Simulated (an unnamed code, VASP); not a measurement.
# CaF2 in two plane-wave programs, part 2 of 2

One calculation is typed for both programs; each brings its own data sets and cutoff. How far apart do they land? The cell is taken from a series of VASP runs on this material, whose earlier steps may have relaxed, scaled or displaced it; both programs get it as it stands.

VASP 6.6.1 and the unnamed code.

So far: The starting structure; VASP: zone-centre phonons, LDA.

**2. VASP: zone-centre phonons, LDA (continued)**

Level of this step: LDA; plane waves and PAW (Ca_sv, F) (VASP).

Numbers of over 12 decimals in the logs are rounded to 6 here.

OUTCAR, selected parts (step 2):

```text
ion  position               nearest neighbor table
   1  0.500  0.500  0.500-   3 2.29   3 2.29   3 2.29   2 2.29   3 2.29   2 2.29   2 2.29   2 2.29

  LATTYP: Found a face centered cubic cell.
 ALAT       =     5.2828172012

 Subroutine GETGRP returns: Found 48 space group operations
 (whereof 48 operations were pure point group operations)

The static configuration has the point symmetry O_h .

 Found    104 irreducible k-points:

   k-points           NKPTS =    104   k-points in BZ     NKDIM =    104   number of bands    NBANDS=     18

   dimension x,y,z NGX =    30 NGY =   30 NGZ =   30
   dimension x,y,z NGXF=    60 NGYF=   60 NGZF=   60

   ENCUT  =  560.0 eV  41.16 Ry    6.42 a.u.   7.21  7.21  7.21*2*pi/ulx,y,z

   NELECT =      24.0000    total number of electrons

 k-points in reciprocal lattice and weights: Automatic mesh
   0.00000000  0.00000000  0.00000000       0.000
   0.07142857  0.00000000  0.00000000       0.003
   0.14285714  0.00000000  0.00000000       0.003
   0.21428571  0.00000000  0.00000000       0.003
   0.28571429  0.00000000  0.00000000       0.003
   0.35714286  0.00000000  0.00000000       0.003
   0.42857143  0.00000000  0.00000000       0.003
   0.50000000  0.00000000  0.00000000       0.001
   0.07142857  0.07142857  0.00000000       0.002
[...]
-0.28571429  0.42857143  0.21428571       0.009
  -0.28571429  0.50000000  0.21428571       0.004

 average (electrostatic) potential at core
       1 -44.6084       2 -76.3523       3 -76.3523

  Total        0.7677405      0.7677405      0.7677405      0.0000000      0.0000000      0.0000000
  in kB       33.3724639     33.3724639     33.3724639      0.0000000      0.0000000      0.0000000
  external PRESSURE =      33.3724639 kB  Pullay stress =       0.0000000 kB

  energy-cutoff  :      560.00
  volume of cell :       36.86
      direct lattice vectors                 reciprocal lattice vectors
     0.000000000  2.641408601  2.641408601    -0.189292940  0.189292940  0.189292940
     2.641408601  0.000000000  2.641408601     0.189292940 -0.189292940  0.189292940
     2.641408601  2.641408601  0.000000000     0.189292940  0.189292940 -0.189292940

 POSITION                                       TOTAL-FORCE (eV/Angst)
 -----------------------------------------------------------------------------------
      2.64141      2.64141      2.64141         0.000000      0.000000      0.000000
      3.96211      3.96211      3.96211         0.000000      0.000000      0.000000
      1.32070      1.32070      1.32070        -0.000000     -0.000000     -0.000000
 -----------------------------------------------------------------------------------
    total drift:                                0.000000     -0.000000      0.000000

 MACROSCOPIC STATIC DIELECTRIC TENSOR (including local field effects in DFT)
 ------------------------------------------------------
           2.380180    -0.000000     0.000000
           0.000000     2.380180     0.000000
          -0.000000    -0.000000     2.380180
 ------------------------------------------------------

 PIEZOELECTRIC TENSOR (including local field effects)  for field in x, y, z        (C/m^2)
          XX          YY          ZZ          XY          YZ          ZX
  --------------------------------------------------------------------------------
  x     0.00000     0.00000     0.00000     0.00000     0.00000     0.00000
  y     0.00000     0.00000     0.00000     0.00000     0.00000     0.00000
  z     0.00000     0.00000     0.00000     0.00000     0.00000     0.00000

 BORN EFFECTIVE CHARGES (including local field effects) (in |e|, cummulative output)
 ---------------------------------------------------------------------------------
 ion    1
    1     2.38477     0.00000     0.00000
    2     0.00000     2.38477     0.00000
    3     0.00000     0.00000     2.38477
 ion    2
    1    -1.19238     0.00000     0.00000
    2     0.00000    -1.19238     0.00000
    3     0.00000     0.00000    -1.19238
 ion    3
    1    -1.19238     0.00000     0.00000
    2     0.00000    -1.19238     0.00000
    3     0.00000     0.00000    -1.19238

 Eigenvectors and eigenvalues of the dynamical matrix
 ----------------------------------------------------

   1 f  =   10.741509 THz    67.490895 2PiTHz  358.298189 cm-1    44.423294 meV
             X         Y         Z           dx          dy          dz
      2.641409  2.641409  2.641409     0.000000   -0.000000    0.000000
      3.962113  3.962113  3.962113    -0.269366    0.653445    0.021247
      1.320704  1.320704  1.320704     0.269366   -0.653445   -0.021247

   2 f  =   10.741509 THz    67.490895 2PiTHz  358.298189 cm-1    44.423294 meV
             X         Y         Z           dx          dy          dz
      2.641409  2.641409  2.641409    -0.000000    0.000000   -0.000000
      3.962113  3.962113  3.962113     0.644796    0.261720    0.125464
      1.320704  1.320704  1.320704    -0.644796   -0.261720   -0.125464

   3 f  =   10.741509 THz    67.490895 2PiTHz  358.298189 cm-1    44.423294 meV
             X         Y         Z           dx          dy          dz
      2.641409  2.641409  2.641409     0.000000    0.000000    0.000000
      3.962113  3.962113  3.962113    -0.108078   -0.067169    0.695563
      1.320704  1.320704  1.320704     0.108078    0.067169   -0.695563

   4 f  =    9.131641 THz    57.375793 2PiTHz  304.598759 cm-1    37.765416 meV
             X         Y         Z           dx          dy          dz
      2.641409  2.641409  2.641409     0.231530   -0.656394    0.012811
      3.962113  3.962113  3.962113    -0.168831    0.478641   -0.009341
      1.320704  1.320704  1.320704    -0.168831    0.478641   -0.009341

   5 f  =    9.131641 THz    57.375793 2PiTHz  304.598759 cm-1    37.765416 meV
             X         Y         Z           dx          dy          dz
      2.641409  2.641409  2.641409    -0.648804   -0.226689    0.110855
      3.962113  3.962113  3.962113     0.473106    0.165301   -0.080835
      1.320704  1.320704  1.320704     0.473106    0.165301   -0.080835

   6 f  =    9.131641 THz    57.375793 2PiTHz  304.598759 cm-1    37.765416 meV
             X         Y         Z           dx          dy          dz
      2.641409  2.641409  2.641409     0.100352    0.048808    0.687146
      3.962113  3.962113  3.962113    -0.073177   -0.035591   -0.501066
      1.320704  1.320704  1.320704    -0.073177   -0.035591   -0.501066

   7 f/i=    0.018669 THz     0.117302 2PiTHz    0.622735 cm-1     0.077209 meV
             X         Y         Z           dx          dy          dz
      2.641409  2.641409  2.641409    -0.141840   -0.697593   -0.092857
      3.962113  3.962113  3.962113    -0.097258   -0.478329   -0.063671
      1.320704  1.320704  1.320704    -0.097258   -0.478329   -0.063671

   8 f/i=    0.018669 THz     0.117302 2PiTHz    0.622735 cm-1     0.077209 meV
             X         Y         Z           dx          dy          dz
      2.641409  2.641409  2.641409    -0.062577    0.106851   -0.707138
      3.962113  3.962113  3.962113    -0.042908    0.073266   -0.484874
      1.320704  1.320704  1.320704    -0.042908    0.073266   -0.484874

   9 f/i=    0.018669 THz     0.117302 2PiTHz    0.622735 cm-1     0.077209 meV
             X         Y         Z           dx          dy          dz
      2.641409  2.641409  2.641409    -0.700958    0.131621    0.081918
      3.962113  3.962113  3.962113    -0.480636    0.090250    0.056170
      1.320704  1.320704  1.320704    -0.480636    0.090250    0.056170

 MACROSCOPIC STATIC DIELECTRIC TENSOR IONIC CONTRIBUTION
 ------------------------------------------------------
           4.201715     0.000000     0.000000
           0.000000     4.201715     0.000000
           0.000000     0.000000     4.201715
 ------------------------------------------------------

 ELASTIC MODULI CONTR FROM IONIC RELAXATION (kBar)
 Direction    XX          YY          ZZ          XY          YZ          ZX
 --------------------------------------------------------------------------------
 XX          -0.0000     -0.0000      0.0000      0.0000     -0.0000     -0.0000
 YY          -0.0000     -0.0000      0.0000     -0.0000     -0.0000     -0.0000
 ZZ           0.0000      0.0000     -0.0000     -0.0000      0.0000      0.0000
 XY           0.0000     -0.0000     -0.0000   -191.0942      0.0000      0.0000
 YZ          -0.0000     -0.0000      0.0000      0.0000   -191.0942      0.0000
 ZX          -0.0000     -0.0000      0.0000      0.0000      0.0000   -191.0942
 --------------------------------------------------------------------------------

 PIEZOELECTRIC TENSOR IONIC CONTR  for field in x, y, z        (C/m^2)
          XX          YY          ZZ          XY          YZ          ZX
  --------------------------------------------------------------------------------
  x    -0.00000     0.00000     0.00000     0.00000     0.00000    -0.00000
  y     0.00000     0.00000    -0.00000     0.00000    -0.00000     0.00000
  z    -0.00000     0.00000     0.00000     0.00000     0.00000    -0.00000
```

The gap is read on the k-mesh alone, so it is an upper bound where the band edges lie off the mesh. Energies printed during the response cycles are not total energies of the cell.

**3. The unnamed code: zone-centre phonons, LDA**

The unnamed code runs on its default PAW (the set named soft_2) files.

The same cell, functional (in two slightly different forms) and mesh now go to the unnamed code, which takes its cutoff from its data sets.

The input, input.yaml:

```yaml
crystal:
  lattice:
    - [0.0, 2.6414086006, 2.6414086006]
    - [2.6414086006, 0.0, 2.6414086006]
    - [2.6414086006, 2.6414086006, 0.0]
  atoms:
    - { symbol: Ca, position: [0.5, 0.5, 0.5] }
    - { symbol: F, position: [0.75, 0.75, 0.75] }
    - { symbol: F, position: [0.25, 0.25, 0.25] }
hamiltonian:
  xc: lda
  pseudopotentials: { kind: paw }
kpoints:
  mp_grid: { grid: [14, 14, 14] }
scf:
  occupations: { method: fixed }
phonons:
  method: dfpt
  qpoints: [[0, 0, 0]]
  dielectric: true
  rigid_motions: translations
```

On the command line:

```bash
$ dft run input.yaml --threads 4 --pin off --max-ram 9216MiB --backend cpu --events-out ev --progress --plain --runs-dir out
```

The log of the run:

```text
Engine: dft, aarch64-unknown-linux-gnu
Pseudopotentials: kind: paw
Pseudopotential: Ca, paw, valence charge 10, recommended cutoff 420 eV (normal), Ca.paw
Pseudopotential: F, paw, valence charge 7, recommended cutoff 420 eV (normal), F.paw
Functional definition: SPW92
  exchange = slater_x
  correlation = pw_c
Crystal: 3 atoms, lattice volume = 36.858 Å³
Basis set: ecut = 420 eV, 725 PW (Γ), exchange–correlation on 50×50×50 points (8 copies of the dense FFT grid, shifted against one another)
Bands: 16, of which v1, the nominal top of the filled ones, is band 12 counted from 1 (11 counted from 0)
Symmetry: 48 space group operations
k-points: 428 of 2744 (irreducible under 4 space group operations, time reversal used)
Non-local potential: Ca, projectors of the file, l = 0: 3, l = 1: 2, l = 2: 2
Non-local potential: F, projectors of the file, l = 0: 2, l = 1: 2, l = 2: 1
PAW form: soft (Blöchl's): semilocal exchange-correlation on the pseudo side does not see the compensation charge
PAW frozen core: Ca, regenerated for the run's functional, and the local potential with it (the file was generated under x = pbe(κ = 0.804, μ = 0.219515), c = pbe(β = 0.066725))
PAW frozen core: F, regenerated for the run's functional, and the local potential with it (the file was generated under x = pbe(κ = 0.804, μ = 0.219515), c = pbe(β = 0.066725))
PAW one-centre angular grid: Ca, 110 points (default); XC on 64 Gauss nodes
PAW one-centre angular grid: F, 110 points (default); XC on 64 Gauss nodes
Initial density: superposition of atomic densities (neutral atoms: chi_scale 0, normalization atom), corrected by the library's trained network
Initial wavefunctions: pseudopotential atomic-orbital guess
Functional: x = slater, c = lda
SCF iter   1: F=—  HF=-3366.680697 eV  |F-HF|=—  |Δ(HF+E_count)|=         —  Δρ=1.97e-2  dr2=1.00e-1  ethr=1.77e-3  ⟨swp⟩=4.5  Hψ=35076  notcnv=0  defer=448
preconditioner: auto → none  [insulator: Δε(μ)=7.264 eV  Ē_g=18.517 eV  n_scr=14 (ndim 8)  ℏωp=28.7 eV  f_vac=0.092  ε∞_Penn≈3.4]
SCF iter   2: F=—  HF=-3366.654370 eV  |F-HF|=—  |Δ(HF+E_count)|=   2.63e-2  Δρ=9.91e-3  dr2=1.69e-2  ethr=4.17e-4  ⟨swp⟩=2.0  Hψ=15428  notcnv=0  defer=825
SCF iter   3: F=—  HF=-3366.648856 eV  |F-HF|=—  |Δ(HF+E_count)|=   5.51e-3  Δρ=2.05e-3  dr2=7.91e-4  ethr=7.04e-5  ⟨swp⟩=2.0  Hψ=10610  notcnv=0  defer=841
SCF iter   4: F=—  HF=-3366.648624 eV  |F-HF|=—  |Δ(HF+E_count)|=   2.32e-4  Δρ=4.98e-4  dr2=2.48e-5  ethr=3.30e-6  ⟨swp⟩=2.6  Hψ=11162  notcnv=0  defer=844
SCF iter   5: F=—  HF=-3366.648615 eV  |F-HF|=—  |Δ(HF+E_count)|=   8.80e-6  Δρ=3.18e-5  dr2=1.40e-7  ethr=1.03e-7  ⟨swp⟩=2.9  Hψ=12370  notcnv=0  defer=224
SCF iter   6: F=—  HF=-3366.648616 eV  |F-HF|=—  |Δ(HF+E_count)|=   1.05e-6  Δρ=2.83e-6  dr2=2.09e-9  ethr=5.85e-10  ⟨swp⟩=2.2  Hψ=11203  notcnv=0  defer=7
SCF iter   7: F=-3366.648616 eV  HF=-3366.648616 eV  |F-HF|=1.68e-11  |Δ(HF+E_count)|=  2.08e-10  Δρ=2.88e-7  dr2=2.08e-11  ethr=1.00e-12  ⟨swp⟩=7.7  Hψ=42573  notcnv=0
SCF 1 converged in 7 iterations: F = -3366.648616 eV  dr2 = 2.08e-11
  greatest PAW one-centre occupation: 0.996 electrons in one spin orbital (limit 2), on the Ca atom at site 0 (counted from 0), in its partial waves of l = 0
NSCF: frozen V_eff on 2 k-points
DFPT response loops at Γ: preconditioner auto → none (the input reference at scf.mixing.eps_inf says where Resta's filter doesn't serve); β = 0.50; Broyden in place of MSR1
SCF converged after 7 iterations
Free energy (F): -3366.648616 eV
Harris-Foulkes:  -3366.648616 eV  (|F-HF|=1.68e-11)
Internal energy: -3366.648616 eV  (E = F + TS)
E sigma→0 (E₀):  -3366.648616 eV
Fermi energy:    3.915280 eV
--- Per-component energies (eV) ---
  E_band       = -167.424907
  E_kinetic    = 692.882801
  E_local      = -1705.506980  (includes V_loc(G=0)·N_el)
  E_nonlocal   = 218.579869
  E_hartree    = 601.273956
  E_xc         = -293.816260
  E_vxc        = -375.372362  (∫ρ·V_xc dr)
  E_paw        = -1191.784023  (= ΣΔE_a)
  E_vpaw       = -200.560203  (= ΣTr[D̂ρ^β])
  E_aug_tail   = 0.004112  (compensation charges beyond the density's cutoff)
  E_ewald      = -1688.791760
  E_core_change = 0.509669  (= ΣΔE_core)
  E_smearing   = -0.000000  (= −TS)
  E_closure    = -0.000000  (closes the sum)
  Σ components = -3366.648616   (vs F -3366.648616, Δ=0.00e0)
--- Band table (eV; the first three rows and the last of 428) ---
  k-point 0: bands = [... 8 lower, 1.4144, 3.6405, 3.6405, 3.6405, 11.4497, 13.3251, 13.3251, 15.9197]
  k-point 1: bands = [... 8 lower, 1.4713, 3.5676, 3.6122, 3.6122, 11.5952, 13.3404, 13.3404, 15.8556]
  k-point 2: bands = [... 8 lower, 1.6303, 3.3742, 3.5323, 3.5323, 11.9880, 13.3827, 13.3827, 15.6969]
  k-point 427: bands = [... 8 lower, 2.7113, 2.7584, 3.5730, 3.7638, 12.4459, 14.0264, 14.3889, 14.4350]
--- Phonons (Γ-DFPT): 2 representative perturbations + reference, on 428 of 2744 k-points (Σ response iterations 6) ---
  k mesh reduced under 4 symmetry operations, with k and −k counted as one. Each operation leaves every solved perturbation unchanged. A smaller set is not considered because the run solves the response to a homogeneous field
  ASR residual: 2.040e-4 → 0.000e0 eV/Å²; symmetrization residual: 2.095e-6 eV/Å²
  ASR residual per site (eV/Å²): 2.04e-4 1.39e-4 1.39e-4
  Γ frequencies (cm⁻¹): 0.00 0.00 0.00 295.09 295.09 295.09 352.65 352.65 352.65
  ε∞ (high-frequency dielectric tensor):
        2.386974    -0.000000    -0.000000
        0.000000     2.386974     0.000000
       -0.000000    -0.000000     2.386974
  ε⁰ (static dielectric tensor: ions relaxed, cell fixed):
        6.866545    -0.000000    -0.000000
       -0.000000     6.866545    -0.000000
       -0.000000    -0.000000     6.866545
  ε⁰ − ε∞ (ionic part):
        4.479571    -0.000000    -0.000000
       -0.000000     4.479571    -0.000000
       -0.000000    -0.000000     4.479571
  softest optical mode at Γ: 295.09 cm⁻¹; the repairs (sum rule, projections) moved no ω² at Γ by more than (1.50 cm⁻¹)²
  Born effective charges Z* (e; rows j = field, columns β = displacement):
    site 0:
         2.38724   -0.00000   -0.00000
         0.00000    2.38724    0.00000
         0.00000   -0.00000    2.38724
    site 1:
        -1.19362    0.00000    0.00000
        -0.00000   -1.19362   -0.00000
         0.00000    0.00000   -1.19362
    site 2:
        -1.19362   -0.00000    0.00000
        -0.00000   -1.19362   -0.00000
         0.00000    0.00000   -1.19362
  Z* charge neutrality: 1.279e-5 e pre-enforcement
  k-mesh period / interband length: 52.3 Å / 0.87 Å = 60.14 at k = (0.0000, 0.0000, 0.0000), direct gap 7.809 eV — 14 or more, which is no proof of convergence
  optical modes at Γ without the LO–TO term, one row a degenerate level:
      ω (cm⁻¹)  modes    IR ((D/Å)²/amu)
        295.09      3            20.2225
        352.65      3             0.0000
  optical modes at Γ + LO–TO along q̂ = [1.0000, 0.0000, 0.0000]:
      ω (cm⁻¹)  modes    IR ((D/Å)²/amu)
        295.09      2            13.4817
        352.65      3             0.0000
        500.49      1             6.7408
  optical modes at Γ + LO–TO along q̂ = [0.0000, 1.0000, 0.0000]:
      ω (cm⁻¹)  modes    IR ((D/Å)²/amu)
        295.09      2            13.4817
        352.65      3             0.0000
        500.49      1             6.7408
  optical modes at Γ + LO–TO along q̂ = [0.0000, 0.0000, 1.0000]:
      ω (cm⁻¹)  modes    IR ((D/Å)²/amu)
        295.09      2            13.4817
        352.65      3             0.0000
        500.49      1             6.7408
--- Phonons (arbitrary-q DFPT): 1 explicit q-point ---
  q = [0, 0, 0] (of the zone-centre solve; hermiticity 6.49e-7, symmetrization 1.10e-8): -0.00 0.00 0.00 295.09 295.09 295.09 352.65 352.65 352.65
  sum rule: each row above includes the acoustic sum rule's correction from the zone centre's row sums; it moved no ω² by more than (1.41 cm⁻¹)²
```

Elapsed: 33 s, on 4 threads of Arm Neoverse V1, shared host; peak memory 1.1 GiB; 2.1 min of CPU time.

In the SCF lines HF is the Harris–Foulkes energy and dr2 the Hartree energy of the density residual, in eV; the loop may stop once dr2 is under the threshold and the program's other checks hold. Hψ counts applications of the Hamiltonian.

**4. Side by side**

Known differences besides the potentials themselves: the two LDA forms differ slightly; the cutoff is 420 eV in the unnamed code and 560 eV in VASP; VASP's log shows a relativistic correction to its local exchange, the unnamed code's none. Total energies have different zeros and are not compared.

The two programs side by side:

```
                                     quantity  unnamed  VASP  difference
                                        ε∞ xx    2.39   2.38     +0.29 %
                                        ε∞ yy    2.39   2.38     +0.29 %
                                        ε∞ zz    2.39   2.38     +0.29 %
Born charge of Ca1 (mean of the diagonal) (e)    2.39   2.38        0.00
 Born charge of F2 (mean of the diagonal) (e)   -1.19  -1.19        0.00
                   optical mode 1 to 3 (cm⁻¹)   295.1  304.6     -3.12 %
                   optical mode 4 to 6 (cm⁻¹)   352.6  358.3     -1.58 %
```

Modes are paired by rising frequency and degeneracy, not by their patterns, so a pair may still set unlike modes beside each other.

**5. What the set-up changes**

Further runs change the set-up of one program: the unnamed code's method, potentials or start, or VASP's data sets, cutoff or form of LDA. The table gives the unnamed code less VASP for each quantity, since a change that brings one quantity closer may part another.

```
                              run  optical mode 1 to 3 (%)  optical mode 4 to 6 (%)
                         as above                     -3.1                     -1.6
The unnamed code's all-electron LAPW method                     -2.9                     -1.6
```

The further unnamed-code run took 64 s on 4 threads of Arm Neoverse V1, shared host.

**6. Summary of results**

| Property | Result |
| --- | --- |
| r.m.s. difference of the optical zone-centre modes, each program's sorted by frequency (zone-centre phonons, LDA) | 7.8 cm⁻¹ |
| difference in optical mode 1 to 3 (zone-centre phonons, LDA) | -3.1 % |

**Reading.** The r.m.s. difference of the optical zone-centre modes, each program's sorted by frequency is 7.8 cm⁻¹ (zone-centre phonons, LDA). Among the rows given in per cent, the largest difference of the zone-centre phonons, LDA pair is in optical mode 1 to 3, -3.1 %. For zone-centre phonons, LDA, no further run moves any of the tabulated differences by more than a quarter of its size. How closely two codes agree says nothing of how well the functional describes the real material.

[Lines on the potential files, build, host, timing and source positions are cut from VASP's logs without a mark.]

[Logs are printed without paths, hosts, clocks, repeated set-up lines and the standing remarks that a program may print on its own settings, such as how far it seeks lower states.]

[Hosts, paths, dates, database ids (printed as entryN), source tags and the programs' standing remarks are cut or masked in the printed files.]
